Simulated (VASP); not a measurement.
# TePd (P6_3/mmc) in VASP: single point with r2SCAN

Aim: the single point of TePd with r2SCAN.

All numbers are computed with VASP 6.6.1; they aren't measurements. Logs are shortened: lines on timing, memory, paths and dates and some standing lists are left out, and cuts for length are marked.

### 1 The cell of the first run

It takes space group P6_3/mmc (No. 194, hexagonal). Conventional cell: a = 4.152 Å, b = 4.152 Å, c = 5.672 Å, α = 90.00°, β = 90.00°, γ = 120.00°. Within 3.8 Å of Te (site symmetry -6m2) lie 6 Pd at 2.79 Å and 6 Te at 3.71 Å. Within 3.7 Å of Pd (site symmetry -3m) lie 6 Te at 2.79 Å and 2 Pd at 2.84 Å.

### 2 Single point, r2SCAN

Contents of POSCAR:

```
TePd
1.0
    4.1520982337      0.0000000000      0.0000000000
   -2.0760491169      3.5958225494      0.0000000000
    0.0000000000      0.0000000000      5.6719000000
Te Pd
2 2
Direct
    0.3333333333      0.6666666667      0.2500000000
    0.6666666667      0.3333333333      0.7500000000
    0.0000000000      0.0000000000      0.0000000000
    0.0000000000      0.0000000000      0.5000000000
```

Contents of INCAR.step1:

```
SYSTEM = TePd
PREC     = Accurate       ! precision mode
ENCUT    = 550            ! plane-wave cutoff, eV
ISMEAR   = 0              ! smearing method
SIGMA    = 0.1            ! smearing width, eV
LREAL    = .FALSE.        ! projectors in reciprocal space
LASPH    = .TRUE.         ! aspherical terms in the spheres
NELM     = 120            ! most SCF steps
NBANDS   = 24             ! bands
GGA      = PE             ! functional
ALGO     = Normal         ! electronic algorithm
EDIFF    = 1E-5           ! SCF threshold, eV
LWAVE    = .TRUE.         ! write WAVECAR
LCHARG   = .FALSE.        ! write CHGCAR
GGA_COMPAT= .FALSE.
```

Contents of INCAR.step2:

```
SYSTEM = TePd
PREC     = Accurate       ! precision mode
ENCUT    = 550            ! plane-wave cutoff, eV
EDIFF    = 1E-6           ! SCF threshold, eV
ISMEAR   = 0              ! smearing method
SIGMA    = 0.1            ! smearing width, eV
LREAL    = .FALSE.        ! projectors in reciprocal space
LASPH    = .TRUE.         ! aspherical terms in the spheres
NELM     = 120            ! most SCF steps
ALGO     = Normal         ! electronic algorithm
ISIF     = 2              ! what is computed and relaxed
LWAVE    = .FALSE.        ! write WAVECAR
LCHARG   = .FALSE.        ! write CHGCAR
METAGGA  = R2SCAN         ! meta-GGA
LMIXTAU  = .TRUE.       
NBANDS   = 24             ! bands
ISTART   = 1            
GGA_COMPAT= .FALSE.
```

Contents of KPOINTS:

```
regular mesh
0
G
  6 6 4
  0 0 0
```

Potentials or basis: VASP PAW PBE potentials, release 64 (Te, Pd).

Launch:

```
cat potpaw_PBE.64/Te/POTCAR potpaw_PBE.64/Pd/POTCAR > POTCAR
cp INCAR.step1 INCAR
mpirun -np 1 vasp_std > vasp.out
cp INCAR.step2 INCAR
mpirun -np 1 vasp_std > vasp.out
```

OUTCAR:

```text
SYSTEM = TePd
   PREC = Accurate
   ENCUT = 550
   EDIFF = 1E-6
   ISMEAR = 0
   LREAL = .FALSE.
   LASPH = .TRUE.
   NELM = 120
   ISIF = 2
   METAGGA = R2SCAN
   ISTART = 1

 ion  position               nearest neighbor table
   1  0.333  0.667  0.250-   3 2.79   4 2.79   3 2.79   4 2.79   3 2.79   4 2.79
   2  0.667  0.333  0.750-   3 2.79   4 2.79   3 2.79   4 2.79   3 2.79   4 2.79
   3  0.000  0.000  0.000-   1 2.79   2 2.79   2 2.79   1 2.79   2 2.79   1 2.79   4 2.84   4 2.84

   4  0.000  0.000  0.500-   1 2.79   2 2.79   2 2.79   1 2.79   2 2.79   1 2.79   3 2.84   3 2.84

  LATTYP: Found a hexagonal cell.
 ALAT       =     4.1520982337
 C/A-ratio  =     1.3660322277

  Lattice vectors:

 A1 = (   4.1520982337,   0.0000000000,   0.0000000000)
 A2 = (  -2.0760491169,   3.5958225494,   0.0000000000)
 A3 = (   0.0000000000,   0.0000000000,   5.6719000000)

Analysis of symmetry for initial positions (statically):
=====================================================================
 Subroutine PRICEL returns:
 Original cell was already a primitive cell.

 Routine SETGRP: Setting up the symmetry group for a
 hexagonal supercell.

 Subroutine GETGRP returns: Found 24 space group operations
 (whereof 12 operations were pure point group operations)
 out of a pool of 24 trial point group operations.

The static configuration has the point symmetry D_3d.
 The point group associated with its full space group is D_6h.

Analysis of symmetry for dynamics (positions and initial velocities):
=====================================================================
 Subroutine PRICEL returns:
 Original cell was already a primitive cell.

 Routine SETGRP: Setting up the symmetry group for a
 hexagonal supercell.

 Subroutine GETGRP returns: Found 24 space group operations
 (whereof 12 operations were pure point group operations)
 out of a pool of 24 trial point group operations.

The dynamic configuration has the point symmetry D_3d.
 The point group associated with its full space group is D_6h.

 Subroutine INISYM returns: Found 24 space group operations
 (whereof 12 operations are pure point group operations),
 and found     1 'primitive' translations

----------------------------------------------------------------------------------------

                                     Primitive cell

  volume of cell :      84.6826

  direct lattice vectors                    reciprocal lattice vectors
     4.152098234  0.000000000  0.000000000     0.240842086  0.139050243  0.000000000
    -2.076049117  3.595822549  0.000000000     0.000000000  0.278100486  0.000000000
     0.000000000  0.000000000  5.671900000     0.000000000  0.000000000  0.176307763

  length of vectors
     4.152098234  4.152098234  5.671900000     0.278100486  0.278100486  0.176307763

  position of ions in fractional coordinates (direct lattice)
     0.333333333  0.666666667  0.250000000
     0.666666667  0.333333333  0.750000000
     0.000000000  0.000000000  0.000000000
     0.000000000  0.000000000  0.500000000

  ion indices of the primitive-cell ions
   primitive index   ion index
                 1           1
                 2           2
                 3           3
                 4           4

----------------------------------------------------------------------------------------

 KPOINTS: regular mesh

Automatic generation of k-mesh.
 Grid dimensions read from file:
 generate k-points for:    6    6    4

 Generating k-lattice:

  Cartesian coordinates                     Fractional coordinates (reciprocal lattice)
     0.040140348  0.023175041  0.000000000     0.166666667  0.000000000  0.000000000
     0.000000000  0.046350081  0.000000000     0.000000000  0.166666667  0.000000000
     0.000000000  0.000000000  0.044076941     0.000000000  0.000000000  0.250000000

  Length of vectors
     0.046350081  0.046350081  0.044076941

  Shift w.r.t. Gamma in fractional coordinates (k-lattice)
     0.000000000  0.000000000  0.000000000

 Subroutine IBZKPT returns following result:
 ===========================================

 Found     21 irreducible k-points:

 Following reciprocal coordinates:
            Coordinates               Weight
  0.000000  0.000000  0.000000      1.000000
  0.166667  0.000000  0.000000      6.000000
  0.333333  0.000000  0.000000      6.000000
  0.500000  0.000000  0.000000      3.000000
  0.166667  0.166667  0.000000      6.000000
  0.333333  0.166667  0.000000     12.000000
[... 13 lines left out ...]
  0.333333  0.166667  0.500000     12.000000
  0.333333  0.333333  0.500000      2.000000
   k-points           NKPTS =     21   k-points in BZ     NKDIM =     21   number of bands    NBANDS=     24
   number of dos      NEDOS =    301   number of ions     NIONS =      4
   total plane-waves  NPLWV =  49152
   dimension x,y,z NGX =    32 NGY =   32 NGZ =   48
   dimension x,y,z NGXF=    64 NGYF=   64 NGZF=   96
   ions per type =               2   2
   NGX,Y,Z   is equivalent  to a cutoff of  12.81, 12.81, 14.07 a.u.
   NGXF,Y,Z  is equivalent  to a cutoff of  25.62, 25.62, 28.14 a.u.
 SYSTEM =  TePd
   PREC   = accura    normal or accurate (medium, high low for compatibility)
   ISTART =      1    job   : 0-new  1-cont  2-samecut
   ICHARG =      0    charge: 1-file 2-atom 10-const
   ISPIN  =      1    spin polarized calculation?
   LNONCOLLINEAR =      F non collinear calculations
   LSORBIT =      F    spin-orbit coupling
   LASPH  =      T    aspherical Exc in radial PAW
   ENCUT  =  550.0 eV  40.42 Ry    6.36 a.u.   7.94  7.94 10.85*2*pi/ulx,y,z
   NELM   =    120;   NELMIN=  2; NELMDL=  0     # of ELM steps
   EDIFF  = 0.1E-05   stopping-criterion for ELM
   LREAL  =      F    real-space projection
   EDIFFG = 0.1E-04   stopping-criterion for IOM
   NSW    =      0    number of steps for IOM
   IBRION =     -1    ionic relax: 0-MD 1-quasi-New 2-CG
   NFREE  =      0    steps in history (QN), initial steepest desc. (CG)
   ISIF   =      2    stress and relaxation
   ISYM   =      2    0-nonsym 1-usesym 2-fastsym
   POTIM  = 0.5000    time-step for ionic-motion
   TEBEG  =    0.0;   TEEND  =   0.0 temperature during run
   PSTRESS=    0.0 pullay stress
   NELECT =      32.0000    total number of electrons
   NUPDOWN=      -1.0000    fix difference up-down
   EMIN   =  10.00;   EMAX   =-10.00  energy-range for DOS
   EFERMI =   0.00;   METHOD = LEGACY
   ISMEAR =     0;   SIGMA  =   0.10  broadening in eV -4-tet -1-fermi 0-gaus
   EFERMI_NEDOS =   21; number of points for ismear=-14 and -15
   IALGO  =     38    algorithm
   IMIX   =      4    mixing-type and parameters
     AMIX     =   0.40;   BMIX     =  1.00
     AMIX_MAG =   1.60;   BMIX_MAG =  1.00
  volume/ion in A,a.u.               =      21.17       142.87
  Fermi-wavevector in a.u.,A,eV,Ry     =   1.183568  2.236620 19.059504  1.400834
  Thomas-Fermi vector in A             =   2.319800
   LORBIT       =      0    0 simple, 1 ext, 2 COOP (PROOUT), +10 PAW based schemes
   METAGGA = R2SCAN    functional components
   LHFCALC =     F    Hartree Fock is set to
   AEXX    =    0.0000 exact exchange contribution
   IVDW    =     0    specifies the selected vdW correction
   LEPSILON=     F    determine dielectric tensor
   LRPA    =     F    only Hartree local field effects (RPA)
 non-spin polarized calculation
 Gauss-broadening in eV      SIGMA  =   0.10
  energy-cutoff  :      550.00
  volume of cell :       84.68
 maximum number of plane-waves:      2514
 NGX is ok and might be reduce to    32
   NGX = 15   NGY = 15   NGZ = 21

 number of electron      31.9999997 magnetization

 Free energy of the ion-electron system (eV)
  ---------------------------------------------------
  ext. energy  EPLUGINS =         0.00000000
  ---------------------------------------------------
  free energy    TOTEN  =       -98.13186282 eV

  energy without entropy =      -98.11358661  energy(sigma->0) =      -98.12272472

 E-fermi :   9.0856     XC(G=0): -11.7869

 val. band max:        8.9793428283   @ k =   0.3333   0.0000   0.5000
 cond. band min:       9.1195711211   @ k =   0.3333   0.0000   0.5000
 fundamental gap:      0.1402282928
 Fermi energy:         9.0856248715

 k-point     1 :       0.0000    0.0000    0.0000
  band No.  band energies     occupation
      1      -4.8849      2.00000
      2      -2.3743      2.00000
      3       2.3146      2.00000
      4       3.4010      2.00000
      5       3.4010      2.00000
      6       4.4579      2.00000
[... 16 lines left out ...]
     23      17.6600      0.00000
     24      17.6600      0.00000

 k-point     2 :       0.1667    0.0000    0.0000
  band No.  band energies     occupation
      1      -4.6248      2.00000
      2      -2.4747      2.00000
      3       2.6716      2.00000
      4       3.4922      2.00000
      5       3.6611      2.00000
      6       4.3183      2.00000
[... 16 lines left out ...]
     23      15.7809      0.00000
     24      16.2801      0.00000

 k-point     3 :       0.3333    0.0000    0.0000
  band No.  band energies     occupation
      1      -3.9485      2.00000
      2      -2.7326      2.00000
      3       3.0461      2.00000
      4       3.5925      2.00000
      5       3.6263      2.00000
      6       4.3549      2.00000
[... 16 lines left out ...]
     23      16.7965      0.00000
     24      18.0691      0.00000
[... 433 lines left out ...]
 k-point    20 :       0.3333    0.1667    0.5000
  band No.  band energies     occupation
      1      -3.1547      2.00000
      2      -3.1547      2.00000
      3       2.8445      2.00000
      4       2.8445      2.00000
      5       4.1198      2.00000
      6       4.1198      2.00000
[... 16 lines left out ...]
     23      17.1978      0.00000
     24      17.1978      0.00000

 k-point    21 :       0.3333    0.3333    0.5000
  band No.  band energies     occupation
      1      -3.0502      2.00000
      2      -3.0502      2.00000
      3       3.1339      2.00000
      4       3.1339      2.00000
      5       3.8440      2.00000
      6       3.8440      2.00000
[... 16 lines left out ...]
     23      17.5935      0.00000
     24      17.5935      0.00000

------------------------ aborting loop because EDIFF is reached ----------------------------------------

  FORCE on cell =-STRESS in cart. coord.  units (eV):
  Direction    XX          YY          ZZ          XY          YZ          ZX
  --------------------------------------------------------------------------------------
  -------------------------------------------------------------------------------------
  Total        1.4888594      1.4888594      1.6093281     -0.0000000     -0.0000000     -0.0000000
  in kB       28.1688971     28.1688971     30.4481378     -0.0000000     -0.0000000     -0.0000000
  external PRESSURE =      28.9286440 kB  Pullay stress =       0.0000000 kB

 VOLUME and BASIS-vectors are now :
 -----------------------------------------------------------------------------
  energy-cutoff  :      550.00
  volume of cell :       84.68
      direct lattice vectors                 reciprocal lattice vectors
     4.152098234  0.000000000  0.000000000     0.240842086  0.139050243  0.000000000
    -2.076049117  3.595822549  0.000000000     0.000000000  0.278100486  0.000000000
     0.000000000  0.000000000  5.671900000     0.000000000  0.000000000  0.176307763

 POSITION                                       TOTAL-FORCE (eV/Angst)
 -----------------------------------------------------------------------------------
     -0.00000      2.39722      1.41797        -0.000000      0.000000      0.000000
      2.07605      1.19861      4.25392         0.000000     -0.000000      0.000000
      0.00000      0.00000      0.00000        -0.000000      0.000000      0.000000
      0.00000      0.00000      2.83595        -0.000000      0.000000      0.000000
 -----------------------------------------------------------------------------------
    total drift:                               -0.000000      0.000000      0.000000

  FREE ENERGIE OF THE ION-ELECTRON SYSTEM (eV)
  ---------------------------------------------------
  free  energy   TOTEN  =       -98.1318628227 eV

  energy  without entropy=      -98.1135866124  energy(sigma->0) =      -98.12272472
```

It took 4.6 min on 1 thread of Intel Xeon 8481C, shared host; peak memory 0.24 GiB.

Results:

```yaml
Free_energy: -98.1319 eV
Pressure: 2.9 GPa
Band_gap_on_the_k_mesh: zero (bands 16 and 17 overlap by 1.27 eV)
```

Stress tensor (GPa, compression positive):
```
2.82 0.00 0.00
0.00 2.82 0.00
0.00 0.00 3.04
```

Levels at points of the mesh, in eV from the Fermi level:
| k point | band 14 | band 15 | band 16 | band 17 | band 18 | band 19 |
| --- | --- | --- | --- | --- | --- | --- |
| (0.00, 0.00, 0.00) | -1.17 | -0.34 | 0.48 | 1.87 | 1.87 | 2.77 |
| (0.50, 0.00, 0.00) | -2.27 | -2.27 | -1.51 | 0.89 | 2.34 | 4.22 |
| (0.00, 0.00, 0.50) | -1.83 | 0.89 | 0.89 | 0.89 | 0.89 | 4.93 |
| (0.50, 0.00, 0.50) | -2.74 | -0.43 | -0.43 | 0.56 | 0.56 | 3.71 |

Caveat: the PAW data sets were made with another functional, which shifts forces and pressure a little; spin-orbit coupling is left out, which moves the levels of the heavy elements.

The gap in the log of VASP goes by the Fermi energy; the results here count the filled bands.